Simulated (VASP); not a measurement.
# A single sheet of Bi2Te2PbS2: what the settings do to the level below the vacuum, part 2 of 5

How far does the level below the vacuum of a single sheet of Bi2Te2PbS2 depend on the numerical settings, and how far on the functional?

VASP 6.6.1, plane waves and PAW; the level of theory is named at each step.

So far, highest filled level below the vacuum (eV): step 2 (the base run) 5.60.

**3. Another mesh, mesh points along a 3, k-mesh 3×3×1**

Level of this step: PBEsol; plane waves and PAW (Te, Bi, S, Pb) (VASP).

The mesh decides how well the Fermi level or the band edge is found.

INCAR reads:

```
SYSTEM = Bi2Te2PbS2
PREC = Normal
ENCUT = 350
EDIFF = 1E-06
NELM = 120
ISMEAR = 0
SIGMA = 0.05
LREAL = .FALSE.
ALGO = Normal
GGA = PS
NBANDS = 26
LORBIT = 11
LWAVE = .FALSE.
LCHARG = .FALSE.
NCORE = 4
IDIPOL = 3
LDIPOL = .TRUE.
DIPOL = 0.5 0.5 0.5
LVHAR = .TRUE.
LVACPOTAV = .TRUE.
```

POSCAR reads:

```
Bi2Te2PbS2
1.0
    4.2701000000      0.0000000000      0.0000000000
   -2.1350500000      3.6980150770      0.0000000000
    0.0000000000      0.0000000000     25.4540012116
Te Bi S Pb
2 2 2 1
Direct
    0.6666666670      0.3333333330      0.7053508430
    0.6666666670      0.3333333330      0.2946491570
    0.0000000000      0.0000000000      0.6353922640
    0.3333333330      0.6666666670      0.3646077360
    0.3333333330      0.6666666670      0.5666720770
    0.0000000000      0.0000000000      0.4333279230
    0.6666666670      0.3333333330      0.5000000000
```

KPOINTS reads:

```
Automatic mesh
0
Gamma
3 3 1
0 0 0
```

The projector-augmented-wave data sets are Te, Bi, S and Pb (PBE family, release 64).

Started as:

```sh
mpirun -np 4 vasp_std
```

What it wrote:

```text
[banner, memory and clock lines left out]
running    4 mpi-ranks, on    1 nodes
 distrk:  each k-point on    4 cores,    1 groups
 distr:  one band on    4 cores,    1 groups

 POSCAR found type information on POSCAR TeBiS Pb
 POSCAR found :  4 types and       7 ions
 [... a notice as in an earlier step ...]

 LDA part: xc-table for (Slater+PW92), standard interpolation
 POSCAR, INCAR and KPOINTS ok, starting setup
 FFT: planning ... GRIDC
 FFT: planning ... GRID_SOFT
 FFT: planning ... GRID
 WAVECAR not read
 entering main loop
       N       E                     dE             d eps       ncg     rms          rms(c)
DAV:   1     0.222997745989E+03    0.22300E+03   -0.10128E+04   156   0.795E+02
DAV:   2     0.131184263794E+00   -0.22287E+03   -0.21825E+03   222   0.166E+02
DAV:   3    -0.301468741466E+02   -0.30278E+02   -0.30041E+02   192   0.679E+01
DAV:   4    -0.316689361246E+02   -0.15221E+01   -0.15180E+01   230   0.166E+01
DAV:   5    -0.316866086745E+02   -0.17673E-01   -0.17660E-01   232   0.217E+00    0.121E+01
DAV:   6    -0.306246574608E+02    0.10620E+01   -0.25384E+00   190   0.693E+00    0.769E+00
DAV:   7    -0.306492141127E+02   -0.24557E-01   -0.89750E-01   184   0.377E+00    0.249E+00
DAV:   8    -0.306307452978E+02    0.18469E-01   -0.89569E-02   232   0.141E+00    0.116E+00
DAV:   9    -0.306311157244E+02   -0.37043E-03   -0.11668E-02   200   0.492E-01    0.311E-01
DAV:  10    -0.306309223353E+02    0.19339E-03   -0.14843E-03   216   0.196E-01    0.159E-01
DAV:  11    -0.306308830617E+02    0.39274E-04   -0.34736E-04   216   0.961E-02    0.623E-02
DAV:  12    -0.306308734099E+02    0.96518E-05   -0.19094E-04   192   0.572E-02    0.397E-02
DAV:  13    -0.306308775185E+02   -0.41086E-05   -0.16643E-05   232   0.163E-02    0.330E-02
DAV:  14    -0.306308947993E+02   -0.17281E-04   -0.28277E-05   184   0.190E-02    0.194E-02
DAV:  15    -0.306309012189E+02   -0.64196E-05   -0.38397E-06   184   0.859E-03    0.142E-02
DAV:  16    -0.306309121687E+02   -0.10950E-04   -0.17447E-06   136   0.540E-03    0.527E-03
DAV:  17    -0.306309417866E+02   -0.29618E-04   -0.63554E-06   150   0.669E-03    0.404E-03
DAV:  18    -0.306309494069E+02   -0.76203E-05   -0.60656E-07   150   0.230E-03    0.317E-03
DAV:  19    -0.306309645180E+02   -0.15111E-04   -0.63678E-07   140   0.250E-03    0.270E-03
DAV:  20    -0.306309721975E+02   -0.76795E-05   -0.15755E-07   110   0.137E-03    0.232E-03
DAV:  21    -0.306309780252E+02   -0.58276E-05   -0.72959E-08    98   0.813E-04    0.141E-03
DAV:  22    -0.306309811994E+02   -0.31742E-05   -0.92837E-08    96   0.983E-04    0.156E-03
DAV:  23    -0.306309818408E+02   -0.64145E-06   -0.23935E-08    84   0.598E-04
 [... a notice as in an earlier step ...]

   1 F= -.30630982E+02 E0= -.30630982E+02  d E =-.351344E-11
```

Run time: 5.2 s. Hardware: 4 MPI ranks of AMD EPYC 7R43, shared host; peak memory 0.42 GiB; 18 s of CPU time.

Parts of OUTCAR (step 3):

```text
 Found      3 irreducible k-points:

   k-points           NKPTS =      3   k-points in BZ     NKDIM =      3   number of bands    NBANDS=     26

   NELECT =      38.0000    total number of electrons

 E-fermi :  -0.1767

 k-point     1 :       0.0000    0.0000    0.0000
  band No.  band energies     occupation
    ...
     15      -0.7192      2.00000
     16      -0.7192      2.00000
     17      -0.6621      2.00000
     18      -0.6621      2.00000
     19      -0.5366      2.00000
     20       0.5117      0.00000
     21       1.4521      0.00000
     22       1.6500      0.00000
     23       1.6500      0.00000
     24       2.0515      0.00000
    ...

 k-point     2 :       0.3333    0.0000    0.0000
  band No.  band energies     occupation
    ...
     15      -1.4085      2.00000
     16      -1.3552      2.00000
     17      -1.3200      2.00000
     18      -1.0117      2.00000
     19      -0.4134      2.00000
     20       1.1718      0.00000
     21       2.1311      0.00000
     22       2.3097      0.00000
     23       2.6013      0.00000
     24       2.9024      0.00000
    ...

  Total       -2.1203155     -2.1203155     -2.7376552     -0.0000000      0.0000000      0.0000000
  in kB       -8.4517819     -8.4517819    -10.9125574     -0.0000000      0.0000000      0.0000000
  external PRESSURE =      -9.2720404 kB  Pullay stress =       0.0000000 kB

 POSITION                                       TOTAL-FORCE (eV/Angst)
 -----------------------------------------------------------------------------------
      2.13505      1.23267     17.95400        -0.000000      0.000000     -0.427694
      2.13505      1.23267      7.50000         0.000000     -0.000000      0.427694
      0.00000      0.00000     16.17328         0.000000     -0.000000      0.268520
     -0.00000      2.46534      9.28073        -0.000000     -0.000000     -0.268520
     -0.00000      2.46534     14.42407         0.000000      0.000000     -0.029153
      0.00000      0.00000     11.02993         0.000000      0.000000      0.029153
      2.13505      1.23267     12.72700         0.000000      0.000000      0.000000
 -----------------------------------------------------------------------------------
    total drift:                               -0.000002      0.000001     -0.000082

  FREE ENERGIE OF THE ION-ELECTRON SYSTEM (eV)
  ---------------------------------------------------
  free  energy   TOTEN  =       -30.6309818408 eV

  energy  without entropy=      -30.6309818408  energy(sigma->0) =      -30.63098184

 vacuum level on the upper side and lower side of the slab         5.173         5.173

 total charge
# of ion       s       p       d       tot
------------------------------------------
    1        1.394   1.943   0.019   3.356
    2        1.394   1.943   0.019   3.356
    3        1.809   1.549   0.141   3.499
    4        1.809   1.549   0.141   3.499
    5        1.347   2.291   0.000   3.639
    6        1.347   2.291   0.000   3.639
    7        1.803   0.940   0.119   2.862
--------------------------------------------------
tot         10.904  12.507   0.439  23.850

[... 8 parts as in an earlier step ...]

[... 3 further parts left out ...]
```

A gap read on the k-mesh alone can miss the band edges.

This step gave:

```yaml
electronic_cycles: 23
free_energy_toten: -30.63 eV
fermi_energy: -0.1767 eV
vacuum_levels: 5.173, 5.173 eV
ionisation_potentials_of_the_upper_and_lower_face: 5.586, 5.586 eV
electron_affinities_of_the_upper_and_lower_face: 4.661, 4.661 eV
highest_filled_level_below_the_vacuum: 5.586 eV
gap_on_the_k_mesh: 0.9251 eV
least_direct_gap_on_the_k_mesh: 1.048 eV
```

Force by atom:

```csv
atom,x (eV/Å),y (eV/Å),z (eV/Å),size
Te1,0.000,0.000,-0.428,0.428
Te2,0.000,0.000,0.428,0.428
Bi3,0.000,0.000,0.269,0.269
Bi4,0.000,0.000,-0.269,0.269
S5,0.000,0.000,-0.029,0.029
S6,0.000,0.000,0.029,0.029
Pb7,0.000,0.000,0.000,0.000
```

Against the base run its depth below the vacuum changes by -0.01 eV and the energy by +21.2 meV an atom.

**4. Another mesh, mesh points along a 6, k-mesh 6×6×1**

INCAR: that of step 3 with these lines changed.

```diff
@@ -14,3 +14,3 @@
 LCHARG = .FALSE.
-NCORE = 4
+KPAR = 4
 IDIPOL = 3
```

POSCAR is that of step 3.

KPOINTS reads:

```
Automatic mesh
0
Gamma
6 6 1
0 0 0
```

Started as:

```sh
mpirun -np 4 vasp_std
```

What it wrote:

```text
[banner, memory and clock lines left out]
running    4 mpi-ranks, on    1 nodes
[...]
[... a notice as in an earlier step ...]

 LDA part: xc-table for (Slater+PW92), standard interpolation
 POSCAR, INCAR and KPOINTS ok, starting setup
[...]
entering main loop
       N       E                     dE             d eps       ncg     rms          rms(c)
DAV:   1     0.213259813025E+03    0.21326E+03   -0.10286E+04   364   0.799E+02
DAV:   2    -0.135972675416E+01   -0.21462E+03   -0.20963E+03   530   0.161E+02
DAV:   3    -0.303543653480E+02   -0.28995E+02   -0.28728E+02   442   0.658E+01
DAV:   4    -0.318336143563E+02   -0.14792E+01   -0.14739E+01   558   0.163E+01
[...]
DAV:  21    -0.307813696111E+02   -0.37157E-05   -0.26108E-08   212   0.615E-04    0.565E-04
DAV:  22    -0.307813764694E+02   -0.68583E-05   -0.14756E-07   290   0.102E-03    0.821E-04
DAV:  23    -0.307813769953E+02   -0.52590E-06   -0.12789E-08   206   0.413E-04
 [... a notice as in an earlier step ...]

   1 F= -.30781377E+02 E0= -.30781377E+02  d E =-.207043E-13
```

Wall time 12 s (4 MPI ranks); peak memory 0.9 GiB; 47 s of CPU time.

OUTCAR, selected parts (step 4):

```text
  Total       -2.7430016     -2.7430016     -2.0629724     -0.0000000      0.0000000      0.0000000
  in kB      -10.9338689    -10.9338689     -8.2232069     -0.0000000      0.0000000      0.0000000
  external PRESSURE =     -10.0303149 kB  Pullay stress =       0.0000000 kB

 POSITION                                       TOTAL-FORCE (eV/Angst)
 -----------------------------------------------------------------------------------
      2.13505      1.23267     17.95400         0.000000     -0.000000     -0.186421
      2.13505      1.23267      7.50000        -0.000000      0.000000      0.186421
      0.00000      0.00000     16.17328        -0.000000      0.000000     -0.001429
     -0.00000      2.46534      9.28073        -0.000000      0.000000      0.001429
     -0.00000      2.46534     14.42407        -0.000000      0.000000     -0.025314
      0.00000      0.00000     11.02993         0.000000     -0.000000      0.025314
      2.13505      1.23267     12.72700         0.000000      0.000000     -0.000000
 -----------------------------------------------------------------------------------
    total drift:                               -0.000002      0.000001     -0.000081

  FREE ENERGIE OF THE ION-ELECTRON SYSTEM (eV)
  ---------------------------------------------------
  free  energy   TOTEN  =       -30.7813769953 eV

  energy  without entropy=      -30.7813769953  energy(sigma->0) =      -30.78137700

[... 1 part as in an earlier step ...]

[... 2 further parts left out ...]
[key lines of the parts left out:]
E-fermi :  -0.1659
```

Against the base run its depth below the vacuum changes by +0.00 eV and the energy by -0.3 meV an atom.

**5. Another mesh, mesh points along a 12, k-mesh 12×12×1**

INCAR is that of step 4.

POSCAR is that of step 4.

KPOINTS reads:

```
Automatic mesh
0
Gamma
12 12 1
0 0 0
```

Started as:

```sh
mpirun -np 4 vasp_std
```

What it wrote:

```text
[... set-up lines as in an earlier step ...]
 entering main loop
       N       E                     dE             d eps       ncg     rms          rms(c)
DAV:   1     0.211664431845E+03    0.21166E+03   -0.10277E+04   988   0.795E+02
DAV:   2    -0.184439663708E+01   -0.21351E+03   -0.20873E+03  1454   0.163E+02
DAV:   3    -0.303881735539E+02   -0.28544E+02   -0.28297E+02  1200   0.656E+01
DAV:   4    -0.318285226013E+02   -0.14403E+01   -0.14357E+01  1522   0.163E+01
[...]
DAV:  22    -0.307793061454E+02   -0.29939E-05   -0.55646E-08   668   0.712E-04    0.868E-04
DAV:  23    -0.307793072526E+02   -0.11071E-05   -0.17132E-08   578   0.482E-04    0.485E-04
DAV:  24    -0.307793079329E+02   -0.68037E-06   -0.17745E-08   590   0.397E-04
 [... a notice as in an earlier step ...]

   1 F= -.30779308E+02 E0= -.30779308E+02  d E =-.336516E-13
```

Wall time 24 s (4 MPI ranks); peak memory 1.1 GiB.

OUTCAR, selected parts (step 5):

```text
  Total       -2.7094332     -2.7094332     -2.0069912     -0.0000000      0.0000000      0.0000000
  in kB      -10.8000619    -10.8000619     -8.0000605     -0.0000000      0.0000000      0.0000000
  external PRESSURE =      -9.8667281 kB  Pullay stress =       0.0000000 kB

 POSITION                                       TOTAL-FORCE (eV/Angst)
 -----------------------------------------------------------------------------------
      2.13505      1.23267     17.95400        -0.000000     -0.000000     -0.168439
      2.13505      1.23267      7.50000         0.000000     -0.000000      0.168439
      0.00000      0.00000     16.17328        -0.000000      0.000000     -0.035662
     -0.00000      2.46534      9.28073        -0.000000     -0.000000      0.035662
     -0.00000      2.46534     14.42407         0.000000     -0.000000      0.005224
      0.00000      0.00000     11.02993        -0.000000     -0.000000     -0.005224
      2.13505      1.23267     12.72700         0.000000     -0.000000     -0.000000
 -----------------------------------------------------------------------------------
    total drift:                               -0.000002      0.000001     -0.000081

  FREE ENERGIE OF THE ION-ELECTRON SYSTEM (eV)
  ---------------------------------------------------
  free  energy   TOTEN  =       -30.7793079329 eV

  energy  without entropy=      -30.7793079329  energy(sigma->0) =      -30.77930793

[... 1 part as in an earlier step ...]

[... 2 further parts left out ...]
[key lines of the parts left out:]
E-fermi :  -0.0982
```

Against the base run its depth below the vacuum changes by -0.07 eV and the energy by +0.0 meV an atom.

**6. Side by side**

Times are for 4 MPI ranks of AMD EPYC 7R43, shared host. Results by setting:

```csv
no.,mesh points along a,highest filled level below the vacuum (eV),energy at zero smearing (eV),time,memory (GiB)
1,3,5.586,-30.63,5.2 s,0.42
2,6,5.602,-30.78,12 s,0.9
3,12,5.524,-30.78,24 s,1.1
```

(Continued in part 3 of 5.)

[Lines on the potential files, build, host, timing and source positions are cut from VASP's logs without a mark.]

[Logs are printed without paths, hosts, clocks, repeated set-up lines and the standing remarks that a program may print on its own settings, such as how far it seeks lower states.]

[Hosts, paths, dates, database ids (printed as entryN), source tags and the programs' standing remarks are cut or masked in the printed files.]

[In band tables of VASP the shares of atoms and orbitals are scaled to a sum of 1 inside the atoms' spheres.]

[Runs that stopped without an error message from VASP are left out.]
